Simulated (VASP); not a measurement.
# NaAlO3 (Pm-3m) in VASP: single point with PBEsol

Aim: the single point of NaAlO3 with PBEsol.

All numbers are computed with VASP 6.6.1; they aren't measurements. Logs are shortened: lines on timing, memory, paths and dates and some standing lists are left out, and cuts for length are marked.

## Step 1: The cell of the first run

It takes space group Pm-3m (No. 221, cubic). The conventional cell has a = 3.754 Å, b = 3.754 Å, c = 3.754 Å, α = 90.00°, β = 90.00°, γ = 90.00°. Na (site symmetry m-3m) has 12 O at 2.65 Å and 8 Al at 3.25 Å within 3.5 Å. Al (site symmetry m-3m) has 6 O at 1.88 Å within 2.5 Å. Within 2.5 Å of O (site symmetry 4/mmm) lie 2 Al at 1.88 Å.

## Step 2: Single point, PBEsol

INCAR reads:

```
SYSTEM = NaAlO3
PREC = Accurate
ENCUT = 600
EDIFF = 1E-6
ISMEAR = 0
SIGMA = 0.1
LREAL = .False.
LASPH = .True.
NELM = 120
ALGO = Normal
ISIF = 2
LWAVE = .False.
LCHARG = .False.
GGA = PS
NBANDS = 22
GGA_COMPAT = .False.
```

KPOINTS reads:

```
regular mesh
0
Gamma
  6 6 6
  0 0 0
```

POSCAR reads:

```
NaAlO3
1.0
    3.7543800000      0.0000000000      0.0000000000
    0.0000000000      3.7543800000      0.0000000000
    0.0000000000      0.0000000000      3.7543800000
Na Al O
1 1 3
Direct
    0.0000000000      0.0000000000      0.0000000000
    0.5000000000      0.5000000000      0.5000000000
    0.5000000000      0.5000000000      0.0000000000
    0.5000000000      0.0000000000      0.5000000000
    0.0000000000      0.5000000000      0.5000000000
```

Potentials or basis: VASP PAW PBE potentials, release 64 (Na_pv, Al, O).

Started as:

```bash
> cat potpaw_PBE.64/Na_pv/POTCAR potpaw_PBE.64/Al/POTCAR potpaw_PBE.64/O/POTCAR > POTCAR
> mpirun -np 1 vasp_std > vasp.out
```

OUTCAR:

```text
SYSTEM = NaAlO3
   PREC = Accurate
   ENCUT = 600
   EDIFF = 1E-6
   ISMEAR = 0
   LREAL = .False.
   LASPH = .True.
   NELM = 120
   ISIF = 2
   GGA = PS

 ion  position               nearest neighbor table
   1  0.000  0.000  0.000-
   2  0.500  0.500  0.500-   3 1.88   4 1.88   5 1.88   3 1.88   4 1.88   5 1.88
   3  0.500  0.500  0.000-   2 1.88   2 1.88
   4  0.500  0.000  0.500-   2 1.88   2 1.88
   5  0.000  0.500  0.500-   2 1.88   2 1.88

  LATTYP: Found a simple cubic cell.
 ALAT       =     3.7543800000

  Lattice vectors:

 A1 = (   3.7543800000,   0.0000000000,   0.0000000000)
 A2 = (   0.0000000000,   3.7543800000,   0.0000000000)
 A3 = (   0.0000000000,   0.0000000000,   3.7543800000)

Analysis of symmetry for initial positions (statically):
=====================================================================
 Subroutine PRICEL returns:
 Original cell was already a primitive cell.

 Routine SETGRP: Setting up the symmetry group for a
 simple cubic supercell.

 Subroutine GETGRP returns: Found 48 space group operations
 (whereof 48 operations were pure point group operations)
 out of a pool of 48 trial point group operations.

The static configuration has the point symmetry O_h .

Analysis of symmetry for dynamics (positions and initial velocities):
=====================================================================
 Subroutine PRICEL returns:
 Original cell was already a primitive cell.

 Routine SETGRP: Setting up the symmetry group for a
 simple cubic supercell.

 Subroutine GETGRP returns: Found 48 space group operations
 (whereof 48 operations were pure point group operations)
 out of a pool of 48 trial point group operations.

The dynamic configuration has the point symmetry O_h .

 Subroutine INISYM returns: Found 48 space group operations
 (whereof 48 operations are pure point group operations),
 and found     1 'primitive' translations

----------------------------------------------------------------------------------------

                                     Primitive cell

  volume of cell :      52.9194

  direct lattice vectors                    reciprocal lattice vectors
     3.754380000  0.000000000  0.000000000     0.266355563  0.000000000  0.000000000
     0.000000000  3.754380000  0.000000000     0.000000000  0.266355563  0.000000000
     0.000000000  0.000000000  3.754380000     0.000000000  0.000000000  0.266355563

  length of vectors
     3.754380000  3.754380000  3.754380000     0.266355563  0.266355563  0.266355563

  position of ions in fractional coordinates (direct lattice)
     0.000000000  0.000000000  0.000000000
     0.500000000  0.500000000  0.500000000
     0.500000000  0.500000000  0.000000000
     0.500000000  0.000000000  0.500000000
     0.000000000  0.500000000  0.500000000

  ion indices of the primitive-cell ions
   primitive index   ion index
                 1           1
                 2           2
                 3           3
                 4           4
                 5           5

----------------------------------------------------------------------------------------

 KPOINTS: regular mesh

Automatic generation of k-mesh.
 Grid dimensions read from file:
 generate k-points for:    6    6    6

 Generating k-lattice:

  Cartesian coordinates                     Fractional coordinates (reciprocal lattice)
     0.044392594  0.000000000  0.000000000     0.166666667  0.000000000  0.000000000
     0.000000000  0.044392594  0.000000000     0.000000000  0.166666667  0.000000000
     0.000000000  0.000000000  0.044392594     0.000000000  0.000000000  0.166666667

  Length of vectors
     0.044392594  0.044392594  0.044392594

  Shift w.r.t. Gamma in fractional coordinates (k-lattice)
     0.000000000  0.000000000  0.000000000

 Subroutine IBZKPT returns following result:
 ===========================================

 Found     20 irreducible k-points:

 Following reciprocal coordinates:
            Coordinates               Weight
  0.000000  0.000000  0.000000      1.000000
  0.166667  0.000000  0.000000      6.000000
  0.333333  0.000000  0.000000      6.000000
  0.500000  0.000000  0.000000      3.000000
  0.166667  0.166667  0.000000     12.000000
  0.333333  0.166667  0.000000     24.000000
[... 12 lines left out ...]
  0.500000  0.500000  0.333333      6.000000
  0.500000  0.500000  0.500000      1.000000
   k-points           NKPTS =     20   k-points in BZ     NKDIM =     20   number of bands    NBANDS=     22
   number of dos      NEDOS =    301   number of ions     NIONS =      5
   total plane-waves  NPLWV =  27000
   dimension x,y,z NGX =    30 NGY =   30 NGZ =   30
   dimension x,y,z NGXF=    60 NGYF=   60 NGZF=   60
   ions per type =               1   1   3
   NGX,Y,Z   is equivalent  to a cutoff of  13.28, 13.28, 13.28 a.u.
   NGXF,Y,Z  is equivalent  to a cutoff of  26.57, 26.57, 26.57 a.u.
 SYSTEM =  NaAlO3
   PREC   = accura    normal or accurate (medium, high low for compatibility)
   ISTART =      0    job   : 0-new  1-cont  2-samecut
   ICHARG =      2    charge: 1-file 2-atom 10-const
   ISPIN  =      1    spin polarized calculation?
   LNONCOLLINEAR =      F non collinear calculations
   LSORBIT =      F    spin-orbit coupling
   LASPH  =      T    aspherical Exc in radial PAW
   ENCUT  =  600.0 eV  44.10 Ry    6.64 a.u.   7.50  7.50  7.50*2*pi/ulx,y,z
   NELM   =    120;   NELMIN=  2; NELMDL= -5     # of ELM steps
   EDIFF  = 0.1E-05   stopping-criterion for ELM
   LREAL  =      F    real-space projection
   EDIFFG = 0.1E-04   stopping-criterion for IOM
   NSW    =      0    number of steps for IOM
   IBRION =     -1    ionic relax: 0-MD 1-quasi-New 2-CG
   NFREE  =      0    steps in history (QN), initial steepest desc. (CG)
   ISIF   =      2    stress and relaxation
   ISYM   =      2    0-nonsym 1-usesym 2-fastsym
   POTIM  = 0.5000    time-step for ionic-motion
   TEBEG  =    0.0;   TEEND  =   0.0 temperature during run
   PSTRESS=    0.0 pullay stress
   NELECT =      28.0000    total number of electrons
   NUPDOWN=      -1.0000    fix difference up-down
   EMIN   =  10.00;   EMAX   =-10.00  energy-range for DOS
   EFERMI =   0.00;   METHOD = LEGACY
   ISMEAR =     0;   SIGMA  =   0.10  broadening in eV -4-tet -1-fermi 0-gaus
   EFERMI_NEDOS =   21; number of points for ismear=-14 and -15
   IALGO  =     38    algorithm
   IMIX   =      4    mixing-type and parameters
     AMIX     =   0.40;   BMIX     =  1.00
     AMIX_MAG =   1.60;   BMIX_MAG =  1.00
  volume/ion in A,a.u.               =      10.58        71.42
  Fermi-wavevector in a.u.,A,eV,Ry     =   1.324106  2.502197 23.854490  1.753256
  Thomas-Fermi vector in A             =   2.453665
   LORBIT       =      0    0 simple, 1 ext, 2 COOP (PROOUT), +10 PAW based schemes
   GGA     = PS    functional components
   LHFCALC =     F    Hartree Fock is set to
   AEXX    =    0.0000 exact exchange contribution
   IVDW    =     0    specifies the selected vdW correction
   LEPSILON=     F    determine dielectric tensor
   LRPA    =     F    only Hartree local field effects (RPA)
 non-spin polarized calculation
 Gauss-broadening in eV      SIGMA  =   0.10
  energy-cutoff  :      600.00
  volume of cell :       52.92
 maximum number of plane-waves:      1791
 NGX is ok and might be reduce to    30
   NGX = 15   NGY = 15   NGZ = 15

 number of electron      27.9999985 magnetization

 Free energy of the ion-electron system (eV)
  ---------------------------------------------------
  ext. energy  EPLUGINS =         0.00000000
  ---------------------------------------------------
  free energy    TOTEN  =       -29.67370404 eV

  energy without entropy =      -29.63569189  energy(sigma->0) =      -29.65469796

 E-fermi :   1.8696     XC(G=0): -10.5809

 val. band max:        1.8646470627   @ k =   0.5000   0.1667   0.1667
 cond. band min:       1.8878090478   @ k =   0.3333   0.1667   0.1667
 fundamental gap:      0.0231619851
 Fermi energy:         1.8696281353

 k-point     1 :       0.0000    0.0000    0.0000
  band No.  band energies     occupation
      1     -18.6416      2.00000
      2     -18.6416      2.00000
      3     -18.6416      2.00000
      4     -16.0030      2.00000
      5     -13.6596      2.00000
      6     -13.6596      2.00000
[... 14 lines left out ...]
     21      15.5609      0.00000
     22      15.5609      0.00000

 k-point     2 :       0.1667    0.0000    0.0000
  band No.  band energies     occupation
      1     -18.6588      2.00000
      2     -18.6406      2.00000
      3     -18.6406      2.00000
      4     -15.8673      2.00000
      5     -13.8027      2.00000
      6     -13.6506      2.00000
[... 14 lines left out ...]
     21      15.7972      0.00000
     22      15.7972      0.00000

 k-point     3 :       0.3333    0.0000    0.0000
  band No.  band energies     occupation
      1     -18.6917      2.00000
      2     -18.6388      2.00000
      3     -18.6388      2.00000
      4     -15.5184      2.00000
      5     -14.1692      2.00000
      6     -13.6326      2.00000
[... 14 lines left out ...]
     21      16.1990      0.00000
     22      16.3303      0.00000
[... 376 lines left out ...]
 k-point    19 :       0.5000    0.5000    0.3333
  band No.  band energies     occupation
      1     -18.6650      2.00000
      2     -18.6650      2.00000
      3     -18.6537      2.00000
      4     -14.3796      2.00000
      5     -14.3327      2.00000
      6     -14.3327      2.00000
[... 14 lines left out ...]
     21      16.0488      0.00000
     22      16.0617      0.00000

 k-point    20 :       0.5000    0.5000    0.5000
  band No.  band energies     occupation
      1     -18.6601      2.00000
      2     -18.6601      2.00000
      3     -18.6601      2.00000
      4     -14.3266      2.00000
      5     -14.3266      2.00000
      6     -14.3266      2.00000
[... 14 lines left out ...]
     21      16.0623      0.00000
     22      16.0623      0.00000

------------------------ aborting loop because EDIFF is reached ----------------------------------------

  FORCE on cell =-STRESS in cart. coord.  units (eV):
  Direction    XX          YY          ZZ          XY          YZ          ZX
  --------------------------------------------------------------------------------------
  -------------------------------------------------------------------------------------
  Total       -1.7379843     -1.7379843     -1.7379843      0.0000000      0.0000000      0.0000000
  in kB      -52.6188972    -52.6188972    -52.6188972      0.0000000      0.0000000      0.0000000
  external PRESSURE =     -52.6188972 kB  Pullay stress =       0.0000000 kB

 VOLUME and BASIS-vectors are now :
 -----------------------------------------------------------------------------
  energy-cutoff  :      600.00
  volume of cell :       52.92
      direct lattice vectors                 reciprocal lattice vectors
     3.754380000  0.000000000  0.000000000     0.266355563  0.000000000  0.000000000
     0.000000000  3.754380000  0.000000000     0.000000000  0.266355563  0.000000000
     0.000000000  0.000000000  3.754380000     0.000000000  0.000000000  0.266355563

 POSITION                                       TOTAL-FORCE (eV/Angst)
 -----------------------------------------------------------------------------------
      0.00000      0.00000      0.00000         0.000000      0.000000      0.000000
      1.87719      1.87719      1.87719         0.000000      0.000000      0.000000
      1.87719      1.87719      0.00000         0.000000      0.000000      0.000000
      1.87719      0.00000      1.87719         0.000000      0.000000      0.000000
      0.00000      1.87719      1.87719         0.000000      0.000000      0.000000
 -----------------------------------------------------------------------------------
    total drift:                                0.000000      0.000000     -0.000000

  FREE ENERGIE OF THE ION-ELECTRON SYSTEM (eV)
  ---------------------------------------------------
  free  energy   TOTEN  =       -29.6737040369 eV

  energy  without entropy=      -29.6356918860  energy(sigma->0) =      -29.65469796
```

Run time: 22 s. Hardware: 1 thread of Intel Xeon (Emerald Rapids), shared host; peak memory 0.17 GiB.

What came out:

```
Free energy            : -29.6737 eV
Pressure               : -5.3 GPa
Band gap on the k mesh : zero (bands 14 and 15 overlap by 0.94 eV)
```

Caveat: the cell stands under tension; the PAW data sets were made with another functional, which shifts forces and pressure a little.

The gap in the log of VASP goes by the Fermi energy; the results here count the filled bands.